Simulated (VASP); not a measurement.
# GdTlSe2 (R-3m) in VASP: single point with PBEsol+U

Aim: the single point of GdTlSe2 with PBEsol+U.

All numbers are computed with VASP 6.6.1; they aren't measurements. Logs are shortened: lines on timing, memory, paths and dates and some standing lists are left out, and cuts for length are marked.

### Step 1. The cell of the first run

The structure is trigonal, space group R-3m (No. 166). Conventional cell: a = 4.216 Å, b = 4.216 Å, c = 23.176 Å, α = 90.00°, β = 90.00°, γ = 120.00°. Gd (site symmetry -3m) has 6 Se at 2.91 Å within 3.8 Å. Tl (site symmetry -3m) has 6 Se at 3.33 Å and 6 Tl at 4.22 Å and 6 Gd at 4.57 Å within 4.6 Å. Se (site symmetry 3m) has 3 Gd at 2.91 Å and 3 Tl at 3.33 Å within 3.8 Å.

### Step 2. Single point, PBEsol+U, collinear spin, antiferromagnetic start

Input file INCAR:

```
ALGO     = Normal         # electronic algorithm
EDIFF    = 1E-7           # SCF threshold, eV
ENCUT    = 520            # plane-wave cutoff, eV
GGA      = PS             # functional
ISIF     = 2              # what is computed and relaxed
ISMEAR   = -1             # smearing method
ISPIN    = 2              # spin polarisation
KPAR     = 4            
LASPH    = True           # aspherical terms in the spheres
LCHARG   = False          # write CHGCAR
LDAU     = True           # DFT+U
LDAUJ    = 0 0 0        
LDAUL    = 3 -1 -1        # shell
LDAUPRINT= 1            
LDAUTYPE = 2            
LDAUU    = 6 0 0          # U, eV
LMAXMIX  = 6              # l up to which the mixer works
LORBIT   = 11             # projections on sites
LREAL    = False          # projectors in reciprocal space
LWAVE    = False          # write WAVECAR
MAGMOM   = 7 -7 0 0 0 0 0 0 # initial moments
NBANDS   = 57             # bands
NELM     = 150            # most SCF steps
PREC     = Accurate       # precision mode
SIGMA    = 0.02           # smearing width, eV
```

Input file KPOINTS:

```
k-points
0
Gamma
  6 6 3
```

Input file POSCAR:

```
GdTlSe2
1.0
    2.1077795428      1.2169270864      7.7252867601
   -2.1077795428      1.2169270864      7.7252867601
    0.0000000000     -4.8677083458     15.4505735202
Gd Tl Se
2 2 4
Direct
    0.5000000000      0.5000000000      0.2500000000
    0.5000000000      0.5000000000      0.7500000000
    0.0000000000      0.0000000000      0.0000000000
    0.0000000000      0.0000000000      0.5000000000
    0.7646757200      0.7646757200      0.3823378600
    0.7646757200      0.7646757200      0.8823378600
    0.2353242800      0.2353242800      0.1176621400
    0.2353242800      0.2353242800      0.6176621400
```

Potentials or basis: VASP PAW PBE potentials, release 64 (Gd, Tl_d, Se).

Command:

```sh
> cat potpaw_PBE.64/Gd/POTCAR potpaw_PBE.64/Tl_d/POTCAR potpaw_PBE.64/Se/POTCAR > POTCAR
> mpirun -np 4 vasp_std > vasp.out
```

OUTCAR:

```text
EDIFF = 1E-7
   ENCUT = 520
   GGA = PS
   ISIF = 2
   ISMEAR = -1
   ISPIN = 2
   LASPH = True
   LORBIT = 11
   LREAL = False
   NELM = 150
   PREC = Accurate

 ion  position               nearest neighbor table
   1  0.500  0.500  0.250-   7 2.91   7 2.91   5 2.91   5 2.91   6 2.91   8 2.91
   2  0.500  0.500  0.750-   8 2.91   8 2.91   6 2.91   6 2.91   5 2.91   7 2.91
   3  0.000  0.000  0.000-   6 3.33   6 3.33   7 3.33   7 3.33   5 3.33   8 3.33
   4  0.000  0.000  0.500-   5 3.33   5 3.33   8 3.33   8 3.33   6 3.33   7 3.33
   5  0.765  0.765  0.382-   1 2.91   1 2.91   2 2.91   4 3.33   4 3.33   3 3.33
   6  0.765  0.765  0.882-   2 2.91   2 2.91   1 2.91   3 3.33   3 3.33   4 3.33
   7  0.235  0.235  0.118-   1 2.91   1 2.91   2 2.91   3 3.33   3 3.33   4 3.33
   8  0.235  0.235  0.618-   2 2.91   2 2.91   1 2.91   4 3.33   4 3.33   3 3.33

  LATTYP: Found a base centered monoclinic cell.
 ALAT       =    15.6410954935
 B/A-ratio  =     0.2695181477
 C/A-ratio  =     0.4668191254
 COS(beta)  =    -0.1556063751

  Lattice vectors:

 A1 = (   2.1077795428,   1.2169270864,   7.7252867601)
 A2 = (  -2.1077795428,   1.2169270864,   7.7252867601)
 A3 = (   0.0000000000,  -7.3015625186,   0.0000000000)

Analysis of symmetry for initial positions (statically):
=====================================================================
 Subroutine PRICEL returns following result:

  LATTYP: Found a trigonal (rhomboedric) cell.
 ALAT       =     8.0996112043
 COS(alpha) =     0.8645584170
[... 12 lines left out ...]
 Subroutine GETGRP returns: Found  4 space group operations
 (whereof  4 operations were pure point group operations)
 out of a pool of  4 trial point group operations.

The static configuration has the point symmetry C_2h.

Analysis of symmetry for dynamics (positions and initial velocities):
=====================================================================
 Subroutine PRICEL returns following result:

  LATTYP: Found a trigonal (rhomboedric) cell.
 ALAT       =     8.0996112043
 COS(alpha) =     0.8645584170
[... 12 lines left out ...]
 Subroutine GETGRP returns: Found  4 space group operations
 (whereof  4 operations were pure point group operations)
 out of a pool of  4 trial point group operations.

The dynamic configuration has the point symmetry C_2h.

[... 270 lines left out ...]

 number of electron      86.0000004 magnetization       0.0000000

 Free energy of the ion-electron system (eV)
  ---------------------------------------------------
  ext. energy  EPLUGINS =         0.00000000
  ---------------------------------------------------
  free energy    TOTEN  =       -54.78634798 eV

  energy without entropy =      -54.78634798  energy(sigma->0) =      -54.78634798

 E-fermi :   3.7679     XC(G=0):  -9.4658

 val. band max:        3.3181269430   @ k =   0.5000   0.5000  -0.0000
 cond. band min:       4.4949606410   @ k =   0.5000   0.5000  -0.0000
 fundamental gap:      1.1768336979
 Fermi energy:         3.7679146205

 spin component 1

 k-point     1 :       0.0000    0.0000    0.0000
  band No.  band energies     occupation
      1     -42.1452      1.00000
      2     -38.9931      1.00000
      3     -19.5217      1.00000
      4     -19.5036      1.00000
      5     -19.4368      1.00000
      6     -17.3300      1.00000
[... 2777 lines left out ...]
     54       6.5338      0.00000
     55       6.5876      0.00000

 [... further k-points ...]

 [bands above 55 left out]

------------------------ aborting loop because EDIFF is reached ----------------------------------------

  FORCE on cell =-STRESS in cart. coord.  units (eV):
  Direction    XX          YY          ZZ          XY          YZ          ZX
  --------------------------------------------------------------------------------------
  -------------------------------------------------------------------------------------
  Total       -2.4839244     -2.4698371     -2.6364553      0.0000000      0.0100479      0.0000000
  in kB      -16.7364506    -16.6415316    -17.7641896      0.0000000      0.0677017      0.0000000
  external PRESSURE =     -17.0473906 kB  Pullay stress =       0.0000000 kB

 VOLUME and BASIS-vectors are now :
 -----------------------------------------------------------------------------
  energy-cutoff  :      520.00
  volume of cell :      237.79
      direct lattice vectors                 reciprocal lattice vectors
     2.107779543  1.216927086  7.725286760     0.237216459  0.136956987  0.043148344
    -2.107779543  1.216927086  7.725286760    -0.237216459  0.136956987  0.043148344
     0.000000000 -4.867708346 15.450573520     0.000000000 -0.136956987  0.021574172

 POSITION                                       TOTAL-FORCE (eV/Angst)
 -----------------------------------------------------------------------------------
      0.00000     -0.00000     11.58793        -0.000000      0.000000     -0.000000
      0.00000     -2.43385     19.31322         0.000000      0.000000     -0.000000
      0.00000      0.00000      0.00000         0.000000      0.000000     -0.000000
      0.00000     -2.43385      7.72529         0.000000      0.000000     -0.000000
      0.00000     -0.00000     17.72202        -0.000000     -0.001484     -0.028756
      0.00000     -2.43385     25.44730        -0.000000     -0.001484     -0.028756
      0.00000     -0.00000      5.45384        -0.000000      0.001484      0.028756
      0.00000     -2.43385     13.17913        -0.000000      0.001484      0.028756
 -----------------------------------------------------------------------------------
    total drift:                               -0.000000     -0.000000      0.000000

  FREE ENERGIE OF THE ION-ELECTRON SYSTEM (eV)
  ---------------------------------------------------
  free  energy   TOTEN  =       -54.7863479844 eV

  energy  without entropy=      -54.7863479844  energy(sigma->0) =      -54.78634798

 total charge

# of ion       s       p       d       f       tot
--------------------------------------------------
    1        2.029   5.611   0.483   6.967  15.090
    2        2.029   5.611   0.483   6.967  15.090
    3        1.284   0.176   9.663   0.000  11.122
    4        1.284   0.176   9.663   0.000  11.122
    5        1.449   2.409   0.013   0.000   3.870
    6        1.449   2.409   0.013   0.000   3.870
    7        1.449   2.409   0.013   0.000   3.870
    8        1.449   2.409   0.013   0.000   3.870
--------------------------------------------------
tot         12.421  21.208  20.342  13.935  67.906

 magnetization (x)

# of ion       s       p       d       f       tot
--------------------------------------------------
    1       -0.003  -0.076   0.060   6.901   6.883
    2        0.003   0.076  -0.060  -6.901  -6.883
    3        0.000   0.000   0.000   0.000   0.000
    4        0.000   0.000   0.000   0.000   0.000
    5       -0.001  -0.010   0.000   0.000  -0.011
    6        0.001   0.010  -0.000   0.000   0.011
    7       -0.001  -0.010   0.000   0.000  -0.011
    8        0.001   0.010  -0.000   0.000   0.011
--------------------------------------------------
tot          0.000   0.000  -0.000   0.000  -0.000
```

stdout:

```text
POSCAR found type information on POSCAR GdTlSe
 POSCAR found :  3 types and       8 ions
 scaLAPACK will be used
 -----------------------------------------------------------------------------
|                                                                             |
|                                                                             |
|     You enforced a specific xc type in the INCAR file but a different       |
[... 21 lines left out ...]
|                                                                             |
 -----------------------------------------------------------------------------

 POSCAR, INCAR and KPOINTS ok, starting setup
 FFT: planning ... GRIDC
 FFT: planning ... GRID_SOFT
 FFT: planning ... GRID
 WAVECAR not read
 entering main loop
```

Run time: 22 min. Hardware: 4 MPI ranks of AMD EPYC 9R45 (Zen 5), shared host; peak memory 1.7 GiB.

What came out:

```
Free energy                                           : -54.7863 eV
Pressure                                              : -1.7 GPa
Largest force                                         : 0.029 eV/Å
Band gap on the k mesh                                : 1.18 eV
Net moment                                            : 0.00 μB per cell
Site moments                                          : Gd +6.88, -6.88; Tl +0.00; Se -0.01, +0.01 (each value once) μB
Valence electrons inside the program's atomic spheres : Gd 15.09; Tl 11.12; Se 3.87
```

Forces in eV/Å, atoms in the order of the input:
```
Gd   0.000  0.000  0.000
Gd   0.000  0.000  0.000
Tl   0.000  0.000  0.000
Tl   0.000  0.000  0.000
Se   0.000 -0.001 -0.029
Se   0.000 -0.001 -0.029
Se   0.000  0.001  0.029
Se   0.000  0.001  0.029
```

Eigenvalues of the final occupation matrices:
| site | spin | trace | eigenvalues |
| --- | --- | --- | --- |
| site 1 f | 1 | 6.94 | 0.99 0.99 0.99 0.99 0.99 0.99 0.99 |
| site 1 f | 2 | 0.03 | 0.00 0.00 0.00 0.00 0.01 0.01 0.01 |
| site 2 f | 1 | 0.03 | 0.00 0.00 0.00 0.00 0.01 0.01 0.01 |
| site 2 f | 2 | 6.94 | 0.99 0.99 0.99 0.99 0.99 0.99 0.99 |

Caveat: the PAW data sets were made with another functional, which shifts forces and pressure a little; spin-orbit coupling is left out, which moves the levels of the heavy elements. A k mesh can miss the band edges.
